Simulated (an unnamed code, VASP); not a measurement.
# TiNi in two plane-wave programs

Wanted: the spread between two codes on one cell, functional and k mesh. The cell is taken from a series of VASP runs on this material, whose earlier steps may have relaxed, scaled or displaced it; both programs get it as it stands.

Program: the unnamed code. Level of theory: plane waves, with VASP 6.6.1 beside it; relaxation of cell and atoms at PBEsol with D3(BJ). Results are calculated unless marked as measured.

## (1) The starting structure

Symmetry: P2_1/m, No. 11, monoclinic system. Conventional cell: a = 2.827 Å, b = 3.962 Å, c = 4.595 Å, α = 90.00°, β = 99.43°, γ = 90.00°. Ni has 7 Ti at 2.46 to 2.55 Å and 2 Ni at 2.52 Å nearest. Ti has 7 Ni at 2.46 to 2.55 Å nearest. Farther neighbours are not listed.

Structure file:

```cif
data_structure
_symmetry_space_group_name_H-M 'P2_1/m'
_symmetry_Int_Tables_number 11
_cell_length_a 2.8265
_cell_length_b 3.9622
_cell_length_c 4.5948
_cell_angle_alpha 90.000
_cell_angle_beta 99.432
_cell_angle_gamma 90.000
_cell_volume 50.76
loop_
_atom_site_label
_atom_site_type_symbol
_atom_site_symmetry_multiplicity
_atom_site_Wyckoff_symbol
_atom_site_fract_x
_atom_site_fract_y
_atom_site_fract_z
_atom_site_occupancy
Ni1 Ni 2 e 0.04777 0.75000 0.17241 1
Ti1 Ti 2 e 0.59743 0.25000 0.28691 1
```

## (2) VASP: relaxation of cell and atoms, PBEsol with D3(BJ)

The relaxed volume is the usual yardstick between codes: its relative difference is about their pressure difference at one cell divided by the bulk modulus.

Lines of VASP's logs that name or quote its potential files are left out.

The input, INCAR:

```
SYSTEM = TiNi
PREC = Accurate
ENCUT = 450
EDIFF = 1E-06
NELM = 100
ISMEAR = 1
SIGMA = 0.15
LREAL = .FALSE.
ALGO = Normal
GGA = PS
IVDW = 12
NBANDS = 33
ISPIN = 2
MAGMOM = 1 1 1 1
LASPH = .TRUE.
LMAXMIX = 4
LORBIT = 11
LWAVE = .FALSE.
LCHARG = .FALSE.
KPAR = 8
IBRION = 2
NSW = 50
ISIF = 3
EDIFFG = -0.006
```

The input, POSCAR:

```
TiNi
1.0
    2.8262689358      0.0000000000     -0.0377521092
    0.0000000000      3.9622292655      0.0000000000
   -0.6923666458      0.0000000000      4.5423080742
Ni Ti
2 2
Direct
    0.0477741109      0.7500000000      0.1724129195
    0.9522258891      0.2500000000      0.8275870805
    0.5974290154      0.2500000000      0.2869139714
    0.4025709846      0.7500000000      0.7130860286
```

The input, KPOINTS:

```
Automatic mesh
0
Gamma
12 10 8
0 0 0
```

PAW data sets: Ni and Ti_sv (PBE family, release 64).

Launch:

```sh
mpirun -np 8 vasp_std
```

Numbers of over 12 decimals in the logs are rounded to 6 here.

Log:

```text
[banner, memory and clock lines left out]
running    8 mpi-ranks, on    1 nodes
 distrk:  each k-point on    1 cores,    8 groups
 distr:  one band on    1 cores,    1 groups

 POSCAR found type information on POSCAR NiTi
 POSCAR found :  2 types and       4 ions
|                                                                             |
|           W    W    AA    RRRRR   N    N  II  N    N   GGGG   !!!           |
|           W    W   A  A   R    R  NN   N  II  NN   N  G    G  !!!           |
|           W    W  A    A  R    R  N N  N  II  N N  N  G       !!!           |
|           W WW W  AAAAAA  RRRRR   N  N N  II  N  N N  G  GGG   !            |
|           WW  WW  A    A  R   R   N   NN  II  N   NN  G    G                |
|           W    W  A    A  R    R  N    N  II  N    N   GGGG   !!!           |
|                                                                             |
|     For optimal performance we recommend to set                             |
|       NCORE = 2 up to number-of-cores-per-socket                            |
|     NCORE specifies how many cores store one orbital (NPAR=cpu/NCORE).      |
|     This setting can greatly improve the performance of VASP for DFT.       |
|     The default, NCORE=1 might be grossly inefficient on modern             |
|     multi-core architectures or massively parallel machines. Do your        |
|     Unfortunately you need to use the default for GW and RPA                |
|     calculations (for HF NCORE is supported but not extensively tested      |
|     yet).                                                                   |
|                                                                             |

|                                                                             |
|               ----> ADVICE to this user running VASP <----                  |
|                                                                             |
|     You enforced a specific xc type in the INCAR file but a different       |
|     [... a line on the potential file left out ...]
|     I HOPE YOU KNOW WHAT YOU ARE DOING!                                     |
|                                                                             |

 LDA part: xc-table for (Slater+PW92), standard interpolation
 POSCAR, INCAR and KPOINTS ok, starting setup
 FFT: planning ... GRIDC
 FFT: planning ... GRID_SOFT
 FFT: planning ... GRID
 WAVECAR not read
 entering main loop
       N       E                     dE             d eps       ncg     rms          rms(c)
DAV:   1     0.416394465073E+03    0.41639E+03   -0.18967E+04 39952   0.165E+03
DAV:   2     0.132859508085E+02   -0.40311E+03   -0.38789E+03 40066   0.427E+02
DAV:   3    -0.313545000949E+02   -0.44640E+02   -0.43165E+02 60890   0.138E+02
DAV:   4    -0.349195683674E+02   -0.35651E+01   -0.35215E+01 53576   0.326E+01
DAV:   5    -0.350693183208E+02   -0.14975E+00   -0.14972E+00 51428   0.601E+00    0.242E+01
DAV:   6    -0.334241526794E+02    0.16452E+01   -0.37911E+01 45142   0.750E+01    0.160E+01
DAV:   7    -0.327991621890E+02    0.62499E+00   -0.25727E+01 55299   0.584E+01    0.195E+01
DAV:   8    -0.305806939068E+02    0.22185E+01   -0.78327E+00 53103   0.361E+01    0.321E+00
DAV:   9    -0.305297859580E+02    0.50908E-01   -0.52591E-01 55859   0.800E+00    0.184E+00
DAV:  10    -0.305374722422E+02   -0.76863E-02   -0.83394E-02 46917   0.192E+00    0.139E+00
DAV:  11    -0.305356248469E+02    0.18474E-02   -0.21346E-02 56729   0.168E+00    0.397E-01
DAV:  12    -0.305348632042E+02    0.76164E-03   -0.19972E-03 46277   0.415E-01    0.252E-01
DAV:  13    -0.305343018955E+02    0.56131E-03   -0.11157E-03 51203   0.298E-01    0.938E-02
DAV:  14    -0.305341772816E+02    0.12461E-03   -0.21856E-04 56013   0.139E-01    0.249E-02
DAV:  15    -0.305341769732E+02    0.30840E-06   -0.24452E-05 41719   0.389E-02    0.110E-02
DAV:  16    -0.305341766935E+02    0.27969E-06   -0.94802E-07 26113   0.994E-03
   1 F= -.32795150E+02 E0= -.32796292E+02  d E =-.327951E+02  mag=     0.0001
[... from here on, the cycles between the ionic steps are left out ...]
   2 F= -.32794989E+02 E0= -.32796106E+02  d E =0.160986E-03  mag=     0.0000
   3 F= -.32795173E+02 E0= -.32796309E+02  d E =-.238848E-04  mag=    -0.0000
   4 F= -.32795218E+02 E0= -.32796342E+02  d E =-.445300E-04  mag=    -0.0000
   5 F= -.32795225E+02 E0= -.32796339E+02  d E =-.513057E-04  mag=    -0.0000
   6 F= -.32795218E+02 E0= -.32796344E+02  d E =0.713878E-05  mag=    -0.0000
   7 F= -.32795225E+02 E0= -.32796347E+02  d E =-.420995E-06  mag=    -0.0000
   8 F= -.32795226E+02 E0= -.32796343E+02  d E =-.169341E-05  mag=    -0.0000
 curvature:  -0.04 expect dE=-0.402E-05 dE for cont linesearch -0.291E-05
 ZBRENT: interpolating
 opt :   0.0931  next Energy=   -32.795226 (dE=-0.137E-05)
 bond charge predicted
       N       E                     dE             d eps       ncg     rms          rms(c)
DAV:   1    -0.305327197951E+02    0.32094E-03   -0.25211E-04 42964   0.192E-01    0.376E-02
DAV:   2    -0.305327618513E+02   -0.42056E-04   -0.29163E-04 45765   0.214E-01    0.782E-02
DAV:   3    -0.305327053264E+02    0.56525E-04   -0.16585E-04 53989   0.173E-01    0.112E-02
DAV:   4    -0.305327048880E+02    0.43832E-06   -0.60122E-06 44901   0.174E-02
   9 F= -.32795226E+02 E0= -.32796340E+02  d E =-.918166E-06  mag=     0.0000
 curvature:  -0.02 expect dE=-0.323E-06 dE for cont linesearch -0.143E-06
 trial: gam= 0.00000 g(F)=  0.231E-05 g(S)=  0.154E-04 ort =-0.155E-04 (trialstep = 0.827E+00)
 search vector abs. value=  0.177E-04
 reached required accuracy - stopping structural energy minimisation
```

Parts of OUTCAR (step 2):

```text
ion  position               nearest neighbor table
   1  0.048  0.750  0.172-   3 2.46   3 2.46   4 2.48   3 2.52   3 2.52   4 2.52   2 2.52   2 2.52
                             4 2.55
   2  0.952  0.250  0.828-   4 2.46   4 2.46   3 2.48   4 2.52   4 2.52   3 2.52   1 2.52   1 2.52
                             3 2.55
   3  0.597  0.250  0.287-   1 2.46   1 2.46   2 2.48   1 2.52   1 2.52   2 2.52   2 2.55   4 2.90
                             4 2.90
   4  0.403  0.750  0.713-   2 2.46   2 2.46   1 2.48   2 2.52   2 2.52   1 2.52   1 2.55   3 2.90
                             3 2.90

  LATTYP: Found a simple monoclinic cell.
 ALAT       =     2.8265210629
 B/A-ratio  =     1.4018042595
 C/A-ratio  =     1.6255928703
 COS(beta)  =    -0.1638761686

 Subroutine GETGRP returns: Found  4 space group operations
 (whereof  2 operations were pure point group operations)

The static configuration has the point symmetry S_2 .
 The point group associated with its full space group is C_2h.

 Found    300 irreducible k-points:

   k-points           NKPTS =    300   k-points in BZ     NKDIM =    300   number of bands    NBANDS=     33

   dimension x,y,z NGX =    20 NGY =   28 NGZ =   32
   dimension x,y,z NGXF=    40 NGYF=   56 NGZF=   64

   ENCUT  =  450.0 eV  33.07 Ry    5.75 a.u.   4.89  6.85  7.95*2*pi/ulx,y,z

   NELECT =      44.0000    total number of electrons

 k-points in reciprocal lattice and weights: Automatic mesh
   0.00000000  0.00000000  0.00000000       0.001
   0.08333333  0.00000000  0.00000000       0.002
   0.16666667  0.00000000  0.00000000       0.002
   0.25000000  0.00000000 -0.00000000       0.002
   0.33333333  0.00000000  0.00000000       0.002
   0.41666667  0.00000000 -0.00000000       0.002
   0.50000000  0.00000000 -0.00000000       0.001
   0.00000000  0.10000000  0.00000000       0.002
   0.08333333  0.10000000  0.00000000       0.004
[...]
0.41666667  0.50000000  0.50000000       0.002
   0.50000000  0.50000000  0.50000000       0.001

 Edisp (eV)   -2.26218

 average (electrostatic) potential at core
       1 -81.5437       2 -81.5437       3 -70.6537       4 -70.6537

 E-fermi :  10.0238

 spin component 1
 k-point     1 :       0.0000    0.0000    0.0000
  band No.  band energies     occupation
    ...
     17       7.8908      1.00000
     18       8.2184      1.00000
     19       8.3095      1.00000
     20       8.3834      1.00000
     21       9.5278      1.00002
     22      10.1794     -0.02860
     23      10.4074     -0.00089
     24      10.4094     -0.00084
     25      11.5613     -0.00000
     26      12.2178     -0.00000
    ...

 k-point     2 :       0.0833    0.0000    0.0000
  band No.  band energies     occupation
    ...
     17       7.8623      1.00000
     18       8.1645      1.00000
     19       8.2904      1.00000
     20       8.4105      1.00000
     21       9.4510      1.00000
     22      10.2102     -0.03541
     23      10.3632     -0.00312
     24      10.5072     -0.00003
     25      11.0268     -0.00000
     26      12.1138     -0.00000
    ...

 k-point     3 :       0.1667    0.0000    0.0000
  band No.  band energies     occupation
    ...
     18       8.0527      1.00000
     19       8.2275      1.00000
     20       8.5105      1.00000
     21       9.2777      1.00000
     22       9.9461      0.87959
     23      10.2851     -0.01675
     24      10.6156     -0.00000
     25      10.8374     -0.00000
     26      11.9130     -0.00000
     27      12.0246     -0.00000
    ...

 k-point     4 :       0.2500    0.0000   -0.0000
  band No.  band energies     occupation
    ...
     18       8.0060      1.00000
     19       8.1170      1.00000
     20       8.6872      1.00000
     21       9.1144      1.00000
     22       9.2761      1.00000
     23      10.3563     -0.00373
     24      10.5587     -0.00000
     25      11.3923     -0.00000
     26      11.7188     -0.00000
     27      11.7194     -0.00000
    ...

 k-point     5 :       0.3333    0.0000    0.0000
  band No.  band energies     occupation
    ...
     18       7.9799      1.00000
     19       8.1300      1.00000
     20       8.7544      1.00000
     21       8.8520      1.00000
     22       9.0656      1.00000
     23      10.2959     -0.01389
     24      10.5187     -0.00002
     25      11.4923     -0.00000
     26      11.5482     -0.00000
     27      12.0737     -0.00000
    ...

 k-point     6 :       0.4167    0.0000   -0.0000
  band No.  band energies     occupation
    ...
     18       7.8646      1.00000
     19       8.4430      1.00000
     20       8.4524      1.00000
     21       8.8331      1.00000
     22       9.2551      1.00000
     23      10.0328      0.44900
     24      10.4751     -0.00009
     25      11.2143     -0.00000
     26      11.4956     -0.00000
     27      12.0498     -0.00000
    ...

 Edisp (eV)   -2.26252

  Total      -0.01670    -0.02186    -0.02054     0.00000     0.00000     0.00691
  in kB      -0.52732    -0.69047    -0.64888     0.00000     0.00000     0.21818
  external pressure =       -0.62 kB  Pullay stress =        0.00 kB

  energy-cutoff  :      450.00
  volume of cell :       50.73
      direct lattice vectors                 reciprocal lattice vectors
     2.825444392  0.000000000 -0.040363470     0.354703603  0.000000000  0.054388440
     0.000000000  3.962007295  0.000000000     0.000000000  0.252397314  0.000000000
    -0.696372207  0.000000000  4.541511599     0.003152490  0.000000000  0.220674391

 POSITION                                       TOTAL-FORCE (eV/Angst)
 -----------------------------------------------------------------------------------
      0.01466      2.97151      0.78222         0.002911      0.000000      0.001269
      2.11441      0.99050      3.71893        -0.002911      0.000000     -0.001269
      1.48715      0.99050      1.27764        -0.000141     -0.000000     -0.003716
      0.64192      2.97151      3.22351         0.000141      0.000000      0.003716
 -----------------------------------------------------------------------------------
    total drift:                               -0.000000      0.000000      0.000000

  FREE ENERGIE OF THE ION-ELECTRON SYSTEM (eV)
  ---------------------------------------------------
  free  energy   TOTEN  =       -32.7952256900 eV

  energy  without entropy=      -32.7985696818  energy(sigma->0) =      -32.79634035

 reached required accuracy - stopping structural energy minimisation

 total charge
# of ion       s       p       d       tot
------------------------------------------
    1        0.622   0.579   8.335   9.535
    2        0.622   0.579   8.335   9.535
    3        2.252   6.183   1.920  10.355
    4        2.252   6.183   1.920  10.355
--------------------------------------------------
tot          5.748  13.522  20.509  39.780

 magnetization (x)
# of ion       s       p       d       tot
------------------------------------------
    1        0.000   0.000   0.000   0.000
    2        0.000   0.000   0.000   0.000
    3        0.000  -0.000  -0.000   0.000
    4        0.000  -0.000  -0.000   0.000
--------------------------------------------------
tot          0.000   0.000   0.000   0.000

[... 1 further part left out ...]
```

CONTCAR:

```
TiNi
   1.00000000000000
     2.8254443919935164    0.0000000000000000   -0.0403634696202144
     0.0000000000000000    3.9620072953199079    0.0000000000000000
    -0.6963722072441683    0.0000000000000000    4.5415115992056814
  Ni              Ti
     2     2
Direct
     0.0477440975645548    0.7500000000000000    0.1726623378494329
     0.9522559024354453    0.2500000000000000    0.8273376621505671
     0.5969862049127247    0.2500000000000000    0.2866312967960895
     0.4030137950872752    0.7500000000000000    0.7133687032039105
```

The moments of VASP's start collapse, so its state is non-magnetic. Dispersion corrections of this kind ignore metallic screening and tend to overbind metals. The run keeps the 4 symmetry operations of its start, so it cannot find a distortion of lower symmetry.

(Continued in part 2 of 2.)

[Lines on the potential files, build, host, timing and source positions are cut from VASP's logs without a mark.]

[Logs are printed without paths, hosts, clocks, repeated set-up lines and the standing remarks that a program may print on its own settings, such as how far it seeks lower states.]

[Hosts, paths, dates, database ids (printed as entryN), source tags and the programs' standing remarks are cut or masked in the printed files.]
